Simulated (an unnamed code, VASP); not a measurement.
**Cross-check of MoSe2 between VASP and the unnamed code**

One calculation is typed for both programs; each brings its own data sets. How far apart do they land? The cell is taken from a series of runs on this material, whose earlier steps may have relaxed, scaled, displaced or heated it; both programs get it as it stands.

Method: plane waves, with VASP 6.6.1 beside it; PBEsol, in the unnamed code.

## 1. Starting point

It takes space group P6_3/mmc (No. 194, hexagonal). The conventional cell has a = 3.228 Å, b = 3.228 Å, c = 12.349 Å, α = 90.00°, β = 90.00°, γ = 120.00°. Nearest to Mo lie 6 Se at 2.50 Å. Se has 3 Mo at 2.50 Å nearest. Farther neighbours and most contacts between anions are not listed.

As a file:

```cif
data_structure
_symmetry_space_group_name_H-M 'P 1'
_symmetry_Int_Tables_number 1
_cell_length_a 3.2278
_cell_length_b 3.2278
_cell_length_c 12.3489
_cell_angle_alpha 90.000
_cell_angle_beta 90.000
_cell_angle_gamma 120.000
_cell_volume 111.42
loop_
_atom_site_label
_atom_site_type_symbol
_atom_site_fract_x
_atom_site_fract_y
_atom_site_fract_z
_atom_site_occupancy
Mo1 Mo 0.66667 0.33333 0.75000 1
Mo2 Mo 0.33333 0.66667 0.25000 1
Se3 Se 0.66667 0.33333 0.38527 1
Se4 Se 0.33333 0.66667 0.88527 1
Se5 Se 0.66667 0.33333 0.11473 1
Se6 Se 0.33333 0.66667 0.61473 1
```

## 2. VASP: dielectric response, PBEsol

The response to a field tests empty states and converges slowly with the mesh.

Lines of VASP's logs that name or quote its potential files are left out.

INCAR reads:

```
SYSTEM = MoSe2
PREC = Accurate
ENCUT = 400
EDIFF = 1E-08
NELM = 120
ISMEAR = 0
SIGMA = 0.01
LREAL = .FALSE.
ALGO = Normal
GGA = PS
NBANDS = 32
LASPH = .TRUE.
LORBIT = 11
LWAVE = .FALSE.
LCHARG = .FALSE.
ISIF = 2
LEPSILON = .TRUE.
GGA_COMPAT = .FALSE.
EFERMI = MIDGAP
KPAR = 2
```

POSCAR reads:

```
MoSe2
1.0
    3.2278310449      0.0000000000      0.0000000000
   -1.6139155225      2.7953836840      0.0000000000
    0.0000000000      0.0000000000     12.3488692389
Mo Se
2 4
Direct
    0.6666666666      0.3333333332      0.7500000000
    0.3333333332      0.6666666666      0.2500000000
    0.6666666666      0.3333333332      0.3852727363
    0.3333333332      0.6666666666      0.8852727363
    0.6666666666      0.3333333332      0.1147272637
    0.3333333332      0.6666666666      0.6147272637
```

KPOINTS reads:

```
Automatic mesh
0
Gamma
8 8 2
0 0 0
```

The projector-augmented-wave data sets are Mo_sv and Se (PBE family, release 64).

The run is started by

```console
$ mpirun -np 2 vasp_std
```

Numbers of over 12 decimals in the logs are rounded to 6 here.

What it wrote:

```text
[banner, memory and clock lines left out]
running    2 mpi-ranks, on    1 nodes
 distrk:  each k-point on    1 cores,    2 groups
 distr:  one band on    1 cores,    1 groups

 POSCAR found type information on POSCAR MoSe
 POSCAR found :  2 types and       6 ions
|                                                                             |
|               ----> ADVICE to this user running VASP <----                  |
|                                                                             |
|     You enforced a specific xc type in the INCAR file but a different       |
|     [... a line on the potential file left out ...]
|     I HOPE YOU KNOW WHAT YOU ARE DOING!                                     |
|                                                                             |

 LDA part: xc-table for (Slater+PW92), standard interpolation
 POSCAR, INCAR and KPOINTS ok, starting setup
 FFT: planning ... GRIDC
 FFT: planning ... GRID_SOFT
 FFT: planning ... GRID
 WAVECAR not read
 entering main loop
       N       E                     dE             d eps       ncg     rms          rms(c)
DAV:   1     0.377817616568E+03    0.37782E+03   -0.25576E+04  1440   0.125E+03
DAV:   2    -0.248538859993E+02   -0.40267E+03   -0.39235E+03  1592   0.346E+02
DAV:   3    -0.448225345436E+02   -0.19969E+02   -0.19811E+02  1656   0.675E+01
DAV:   4    -0.451331176588E+02   -0.31058E+00   -0.30976E+00  1568   0.829E+00
DAV:   5    -0.451383001070E+02   -0.51824E-02   -0.51789E-02  1608   0.959E-01    0.284E+01
DAV:   6    -0.437903437491E+02    0.13480E+01   -0.12196E+01  1392   0.191E+01    0.795E+00
DAV:   7    -0.435222660992E+02    0.26808E+00   -0.79431E+00  1400   0.132E+01    0.716E+00
DAV:   8    -0.431429476047E+02    0.37932E+00   -0.14613E+00  1512   0.635E+00    0.189E+00
DAV:   9    -0.431468993197E+02   -0.39517E-02   -0.12547E-01  1600   0.169E+00    0.107E+00
DAV:  10    -0.431417856317E+02    0.51137E-02   -0.27444E-02  1528   0.997E-01    0.129E-01
DAV:  11    -0.431419247791E+02   -0.13915E-03   -0.10281E-03  1576   0.163E-01    0.536E-02
DAV:  12    -0.431418956685E+02    0.29111E-04   -0.18664E-04  1600   0.772E-02    0.194E-02
DAV:  13    -0.431418996185E+02   -0.39500E-05   -0.23008E-05  1568   0.234E-02    0.124E-02
DAV:  14    -0.431418993007E+02    0.31780E-06   -0.41787E-06  1592   0.972E-03    0.163E-03
DAV:  15    -0.431418993075E+02   -0.67903E-08   -0.30366E-07  1568   0.277E-03    0.312E-03
DAV:  16    -0.431418993136E+02   -0.61009E-08   -0.13306E-07  1576   0.212E-03    0.135E-04
DAV:  17    -0.431418993073E+02    0.62691E-08   -0.43960E-09   976   0.328E-04
   1 F= -.43141899E+02 E0= -.43141899E+02  d E =0.000000E+00
 Linear response reoptimize wavefunctions to high precision
DAV:   1    -0.431418993108E+02   -0.35134E-08   -0.58381E-10   976   0.103E-04
DAV:   2    -0.431418993108E+02    0.69122E-10   -0.13349E-10   944   0.391E-05
 Linear response G [H, r] |phi>, progress :
  Direction:   1
       N       E                     dE             d eps       ncg     rms
RMM:   1    -0.272013849882E+03   -0.27201E+03    0.45596E+02  2262   0.218E+02
RMM:   2    -0.245723424028E+03    0.26290E+02   -0.14408E+02  2040   0.508E+01
RMM:   3    -0.247727483144E+03   -0.20041E+01   -0.12190E+01  2411   0.120E+01
RMM:   4    -0.247863157671E+03   -0.13567E+00   -0.10688E+00  2540   0.275E+00
RMM:   5    -0.247875360615E+03   -0.12203E-01   -0.85623E-02  2588   0.859E-01
RMM:   6    -0.247876577876E+03   -0.12173E-02   -0.12294E-02  2590   0.295E-01
RMM:   7    -0.247876692076E+03   -0.11420E-03   -0.13695E-03  2688   0.665E-02
RMM:   8    -0.247876701953E+03   -0.98774E-05    0.17850E-04  2706   0.210E-02
RMM:   9    -0.247876701656E+03    0.29719E-06   -0.20268E-03  2692   0.892E-03
RMM:  10    -0.247876704062E+03   -0.24059E-05   -0.55478E-04  2684   0.456E-03
RMM:  11    -0.247876704205E+03   -0.14327E-06   -0.25637E-04  2648   0.285E-03
RMM:  12    -0.247876703963E+03    0.24220E-06   -0.33229E-04  2600   0.219E-03
RMM:  13    -0.247876704705E+03   -0.74218E-06   -0.14427E-04  2506   0.192E-03
RMM:  14    -0.247876704270E+03    0.43574E-06   -0.22982E-04  2398   0.182E-03
RMM:  15    -0.247876704416E+03   -0.14650E-06   -0.16326E-04  2265   0.177E-03
RMM:  16    -0.247876704172E+03    0.24411E-06   -0.21174E-04  2200   0.175E-03
 Linear response G [H, r] |phi>, progress :
  Direction:   2
       N       E                     dE             d eps       ncg     rms
RMM:   1    -0.277476478238E+03   -0.27748E+03    0.35971E+02  2279   0.219E+02
RMM:   2    -0.259994645240E+03    0.17482E+02   -0.16069E+02  2072   0.518E+01
RMM:   3    -0.262236795852E+03   -0.22422E+01   -0.13511E+01  2390   0.124E+01
RMM:   4    -0.262384542840E+03   -0.14775E+00   -0.12490E+00  2537   0.290E+00
RMM:   5    -0.262396839051E+03   -0.12296E-01   -0.11758E-01  2642   0.899E-01
[...]
RMM:  11    -0.256062065356E+03    0.14000E-05    0.97606E-05  2400   0.222E-03
RMM:  12    -0.256062064813E+03    0.54327E-06    0.30479E-04  2339   0.172E-03
RMM:  13    -0.256062065208E+03   -0.39489E-06    0.23623E-04  2208   0.151E-03
RMM:  14    -0.256062064356E+03    0.85204E-06    0.19720E-04  2107   0.143E-03
RMM:  15    -0.256062065035E+03   -0.67913E-06    0.30838E-04  2061   0.140E-03
RMM:  16    -0.256062063952E+03    0.10835E-05    0.21784E-04  2035   0.138E-03
[...]
Linear response to external field (no local field effect), progress :
  Direction:   3
       N       E                     dE             d eps       ncg     rms          rms(c)
RMM:   1    -0.377192183467E+01   -0.37719E+01   -0.20609E+01  2740   0.753E+00
RMM:   2    -0.410670523266E+01   -0.33478E+00   -0.21269E-01  2044   0.128E+00
RMM:   3    -0.411233431661E+01   -0.56291E-02   -0.24093E-02  2119   0.261E-01
RMM:   4    -0.411252166806E+01   -0.18735E-03   -0.10178E-03  2253   0.575E-02
RMM:   5    -0.411253715115E+01   -0.15483E-04   -0.66182E-05  2214   0.140E-02
RMM:   6    -0.411253810802E+01   -0.95687E-06   -0.43886E-06  1943   0.361E-03
RMM:   7    -0.411253817129E+01   -0.63271E-07   -0.15147E-06  1795   0.103E-03
RMM:   8    -0.411253817643E+01   -0.51376E-08   -0.17319E-06  1611   0.319E-04
RMM:   9    -0.411253817223E+01    0.41937E-08    0.57112E-06  1335   0.162E-04
RMM:  10    -0.411253817440E+01   -0.21662E-08   -0.11537E-06  1120   0.122E-04
RMM:  11    -0.411253817192E+01    0.24774E-08    0.85472E-07   968   0.113E-04
RMM:  12    -0.411253817290E+01   -0.97853E-09   -0.27445E-07   934   0.111E-04
RMM:  13    -0.411253816867E+01    0.42326E-08    0.74417E-08   914   0.111E-04
 change of polarisation eV/A/(eV/A) component  3 :     0.000     0.000     8.225
 dielectric tensor                  component  3 :     0.000     0.000    14.358
 Linear response to external field, progress :
  Direction:   1
       N       E                     dE             d eps       ncg     rms          rms(c)
RMM:   1    -0.492262664537E+01   -0.49226E+01   -0.30642E+01  5824   0.785E+00
RMM:   2    -0.536333320781E+01   -0.44071E+00   -0.34240E-01  4414   0.148E+00    0.421E+00
RMM:   3    -0.520467984658E+01    0.15865E+00   -0.17832E-01  4355   0.230E+00    0.225E+00
RMM:   4    -0.533080910643E+01   -0.12613E+00   -0.14768E-01  4468   0.218E+00    0.435E-01
RMM:   5    -0.536824848211E+01   -0.37439E-01   -0.38179E-03  4553   0.494E-01    0.632E-02
RMM:   6    -0.537057284661E+01   -0.23244E-02   -0.60928E-03  4610   0.116E-01    0.350E-02
RMM:   7    -0.537001989856E+01    0.55295E-03    0.21861E-03  4505   0.460E-02    0.121E-02
RMM:   8    -0.537065202930E+01   -0.63213E-03    0.11637E-06  4677   0.194E-02    0.352E-03
RMM:   9    -0.537086560164E+01   -0.21357E-03   -0.10979E-04  4815   0.686E-03    0.121E-03
RMM:  10    -0.537083901334E+01    0.26588E-04    0.38883E-05  4975   0.194E-03    0.298E-04
RMM:  11    -0.537086040659E+01   -0.21393E-04   -0.97155E-06  4885   0.671E-04    0.116E-04
RMM:  12    -0.537086122953E+01   -0.82294E-06   -0.11960E-05  4725   0.316E-04    0.467E-05
RMM:  13    -0.537086278030E+01   -0.15508E-05    0.39033E-07  3843   0.205E-04    0.163E-05
RMM:  14    -0.537086210658E+01    0.67372E-06    0.10772E-06  2223   0.163E-04    0.577E-06
 change of polarisation eV/A/(eV/A) component  1 :    10.170    -0.404     0.000
 dielectric tensor                  component  1 :    17.516    -0.657     0.000
 Linear response to external field, progress :
  Direction:   2
       N       E                     dE             d eps       ncg     rms          rms(c)
RMM:   1    -0.493261228010E+01   -0.49326E+01   -0.30742E+01  5899   0.784E+00
RMM:   2    -0.536338948696E+01   -0.43078E+00   -0.33228E-01  4399   0.146E+00    0.421E+00
RMM:   3    -0.520477909908E+01    0.15861E+00   -0.17461E-01  4309   0.229E+00    0.225E+00
RMM:   4    -0.533238167999E+01   -0.12760E+00   -0.16295E-01  4448   0.219E+00    0.437E-01
RMM:   5    -0.536568549921E+01   -0.33304E-01    0.63940E-03  4540   0.500E-01    0.103E-01
RMM:   6    -0.537117337173E+01   -0.54879E-02   -0.13298E-02  4512   0.138E-01    0.396E-02
RMM:   7    -0.537006410489E+01    0.11093E-02    0.27656E-05  4544   0.534E-02    0.122E-02
RMM:   8    -0.537060607077E+01   -0.54197E-03    0.34736E-04  4794   0.185E-02    0.462E-03
RMM:   9    -0.537080331374E+01   -0.19724E-03   -0.34050E-04  4630   0.566E-03    0.240E-03
RMM:  10    -0.537083892127E+01   -0.35608E-04   -0.41395E-05  4609   0.309E-03    0.531E-04
RMM:  11    -0.537085269912E+01   -0.13778E-04    0.47399E-06  5095   0.104E-03    0.207E-04
RMM:  12    -0.537086423360E+01   -0.11534E-04    0.68023E-06  4799   0.411E-04    0.562E-05
RMM:  13    -0.537086835168E+01   -0.41181E-05   -0.66139E-07  4019   0.215E-04    0.201E-05
RMM:  14    -0.537086831561E+01    0.36070E-07   -0.61637E-07  2448   0.163E-04    0.109E-05
RMM:  15    -0.537086833005E+01   -0.14442E-07   -0.16765E-06  2028   0.157E-04    0.405E-06
 change of polarisation eV/A/(eV/A) component  2 :    -0.396    10.170    -0.000
 dielectric tensor                  component  2 :    -0.644    17.516    -0.000
 Linear response to external field, progress :
  Direction:   3
       N       E                     dE             d eps       ncg     rms          rms(c)
RMM:   1    -0.377192183467E+01   -0.37719E+01   -0.20609E+01  2740   0.753E+00
RMM:   2    -0.410673552639E+01   -0.33481E+00   -0.21255E-01  2046   0.128E+00    0.459E+00
RMM:   3    -0.318766251918E+01    0.91907E+00   -0.35860E+00  2101   0.483E+00    0.180E+00
RMM:   4    -0.320543561096E+01   -0.17773E-01   -0.46662E-01  2262   0.148E+00    0.101E+00
RMM:   5    -0.324741758563E+01   -0.41982E-01   -0.88249E-02  1974   0.983E-01    0.311E-01
RMM:   6    -0.325306957672E+01   -0.56520E-02   -0.18713E-02  2062   0.397E-01    0.104E-01
RMM:   7    -0.325706136569E+01   -0.39918E-02   -0.25245E-03  2162   0.130E-01    0.408E-02
RMM:   8    -0.325714597203E+01   -0.84606E-04   -0.23178E-04  2094   0.500E-02    0.173E-02
RMM:   9    -0.325633601230E+01    0.80996E-03   -0.36901E-05  2265   0.143E-02    0.689E-03
RMM:  10    -0.325627974627E+01    0.56266E-04   -0.18513E-05  2151   0.792E-03    0.232E-03
RMM:  11    -0.325636863765E+01   -0.88891E-04    0.10082E-05  2216   0.338E-03    0.710E-04
RMM:  12    -0.325637323899E+01   -0.46013E-05    0.98610E-07  2394   0.106E-03    0.241E-04
RMM:  13    -0.325638035941E+01   -0.71204E-05   -0.22034E-06  2310   0.377E-04    0.106E-04
RMM:  14    -0.325637741266E+01    0.29467E-05   -0.35275E-07  2173   0.242E-04    0.458E-05
RMM:  15    -0.325637738326E+01    0.29407E-07    0.59439E-07  1445   0.105E-04    0.221E-05
RMM:  16    -0.325637740093E+01   -0.17668E-07   -0.63247E-07  1167   0.903E-05    0.519E-06
 change of polarisation eV/A/(eV/A) component  3 :     0.000     0.000     6.239
 dielectric tensor                  component  3 :     0.000     0.000    11.132
 Born effective charges drift removed
```

Parts of OUTCAR (step 2):

```text
ion  position               nearest neighbor table
   1  0.667  0.333  0.750-   4 2.50   6 2.50   4 2.50   6 2.50   4 2.50   6 2.50
   2  0.333  0.667  0.250-   3 2.50   5 2.50   3 2.50   5 2.50   3 2.50   5 2.50
   3  0.667  0.333  0.385-   2 2.50   2 2.50   2 2.50
   4  0.333  0.667  0.885-   1 2.50   1 2.50   1 2.50
   5  0.667  0.333  0.115-   2 2.50   2 2.50   2 2.50
   6  0.333  0.667  0.615-   1 2.50   1 2.50   1 2.50

  LATTYP: Found a hexagonal cell.
 ALAT       =     3.2278310449
 C/A-ratio  =     3.8257483329

 Subroutine GETGRP returns: Found 24 space group operations
 (whereof 12 operations were pure point group operations)

The static configuration has the point symmetry D_3d.
 The point group associated with its full space group is D_6h.

 Found     20 irreducible k-points:

   k-points           NKPTS =     20   k-points in BZ     NKDIM =     20   number of bands    NBANDS=     32

   dimension x,y,z NGX =    24 NGY =   24 NGZ =   84
   dimension x,y,z NGXF=    48 NGYF=   48 NGZF=  168

   ENCUT  =  400.0 eV  29.40 Ry    5.42 a.u.   5.26  5.26 20.14*2*pi/ulx,y,z

   NELECT =      52.0000    total number of electrons

 k-points in reciprocal lattice and weights: Automatic mesh
   0.00000000  0.00000000  0.00000000       0.008
   0.12500000 -0.00000000  0.00000000       0.047
   0.25000000 -0.00000000  0.00000000       0.047
   0.37500000 -0.00000000  0.00000000       0.047
   0.50000000 -0.00000000  0.00000000       0.023
   0.12500000  0.12500000  0.00000000       0.047
   0.25000000  0.12500000  0.00000000       0.094
   0.37500000  0.12500000  0.00000000       0.094
   0.25000000  0.25000000  0.00000000       0.047
[...]
0.25000000  0.25000000  0.50000000       0.047
   0.37500000  0.25000000  0.50000000       0.047

 average (electrostatic) potential at core
       1 -74.2663       2 -74.2663       3 -51.0292       4 -51.0292       5 -51.0292
       6 -51.0292

  Total        2.9032704      2.9032704      3.0382027     -0.0000000      0.0000000      0.0000000
  in kB       41.7463635     41.7463635     43.6865671     -0.0000000      0.0000000      0.0000000
  external PRESSURE =      42.3930980 kB  Pullay stress =       0.0000000 kB

  energy-cutoff  :      400.00
  volume of cell :      111.42
      direct lattice vectors                 reciprocal lattice vectors
     3.227831045  0.000000000  0.000000000     0.309805559  0.178866323  0.000000000
    -1.613915522  2.795383684  0.000000000     0.000000000  0.357732645  0.000000000
     0.000000000  0.000000000 12.348869239     0.000000000  0.000000000  0.080979074

 POSITION                                       TOTAL-FORCE (eV/Angst)
 -----------------------------------------------------------------------------------
      1.61392      0.93179      9.26165         0.000000      0.000000      0.000000
     -0.00000      1.86359      3.08722        -0.000000     -0.000000     -0.000000
      1.61392      0.93179      4.75768        -0.000000     -0.000000      0.034366
     -0.00000      1.86359     10.93212         0.000000      0.000000      0.034366
      1.61392      0.93179      1.41675        -0.000000     -0.000000     -0.034366
     -0.00000      1.86359      7.59119         0.000000      0.000000     -0.034366
 -----------------------------------------------------------------------------------
    total drift:                                0.000001      0.000001      0.000000

 MACROSCOPIC STATIC DIELECTRIC TENSOR (including local field effects in DFT)
 ------------------------------------------------------
          17.515888    -0.000000     0.000000
          -0.000000    17.515888     0.000000
           0.000000     0.000000    11.131586
 ------------------------------------------------------

 PIEZOELECTRIC TENSOR (including local field effects)  for field in x, y, z        (C/m^2)
          XX          YY          ZZ          XY          YZ          ZX
  --------------------------------------------------------------------------------
  x     0.00000     0.00000     0.00000     0.00000     0.00000     0.00000
  y     0.00000     0.00000     0.00000     0.00000     0.00000     0.00000
  z     0.00000     0.00000     0.00000     0.00000     0.00000     0.00000

 BORN EFFECTIVE CHARGES (including local field effects) (in |e|, cummulative output)
 ---------------------------------------------------------------------------------
 ion    1
    1    -1.91303     0.00000    -0.00000
    2     0.00000    -1.91303     0.00000
    3    -0.00000     0.00000    -1.35381
 ion    2
    1    -1.91303     0.00000    -0.00000
    2     0.00000    -1.91303     0.00000
    3    -0.00000     0.00000    -1.35381
 ion    3
    1     0.95651    -0.00000    -0.00000
    2    -0.00000     0.95651    -0.00000
    3     0.00000    -0.00000     0.67690
 ion    4
    1     0.95651    -0.00000     0.00000
    2    -0.00000     0.95651     0.00000
    3    -0.00000     0.00000     0.67690
 ion    5
    1     0.95651    -0.00000     0.00000
    2    -0.00000     0.95651     0.00000
    3    -0.00000     0.00000     0.67690
 ion    6
    1     0.95651    -0.00000    -0.00000
    2    -0.00000     0.95651    -0.00000
    3     0.00000    -0.00000     0.67690
```

This run has no spin polarisation, so a moment on Mo, if there is one, isn't seen. The gap is read on the k-mesh alone, so it is an upper bound where the band edges lie off the mesh. Energies printed during the response cycles are not total energies of the cell. The dielectric response converges more slowly with the mesh than energies do, so tensor and charges may still move on a finer one. The PAW data sets were made with PBE, which is usual practice but a small mismatch for other functionals.

[end of part 1 of 2]

[Lines on the potential files, build, host, timing and source positions are cut from VASP's logs without a mark.]

[Logs are printed without paths, hosts, clocks, repeated set-up lines and the standing remarks that a program may print on its own settings, such as how far it seeks lower states.]

[Hosts, paths, dates, database ids (printed as entryN), source tags and the programs' standing remarks are cut or masked in the printed files.]

[VASP runs that did not converge can be left out without a line of their own.]
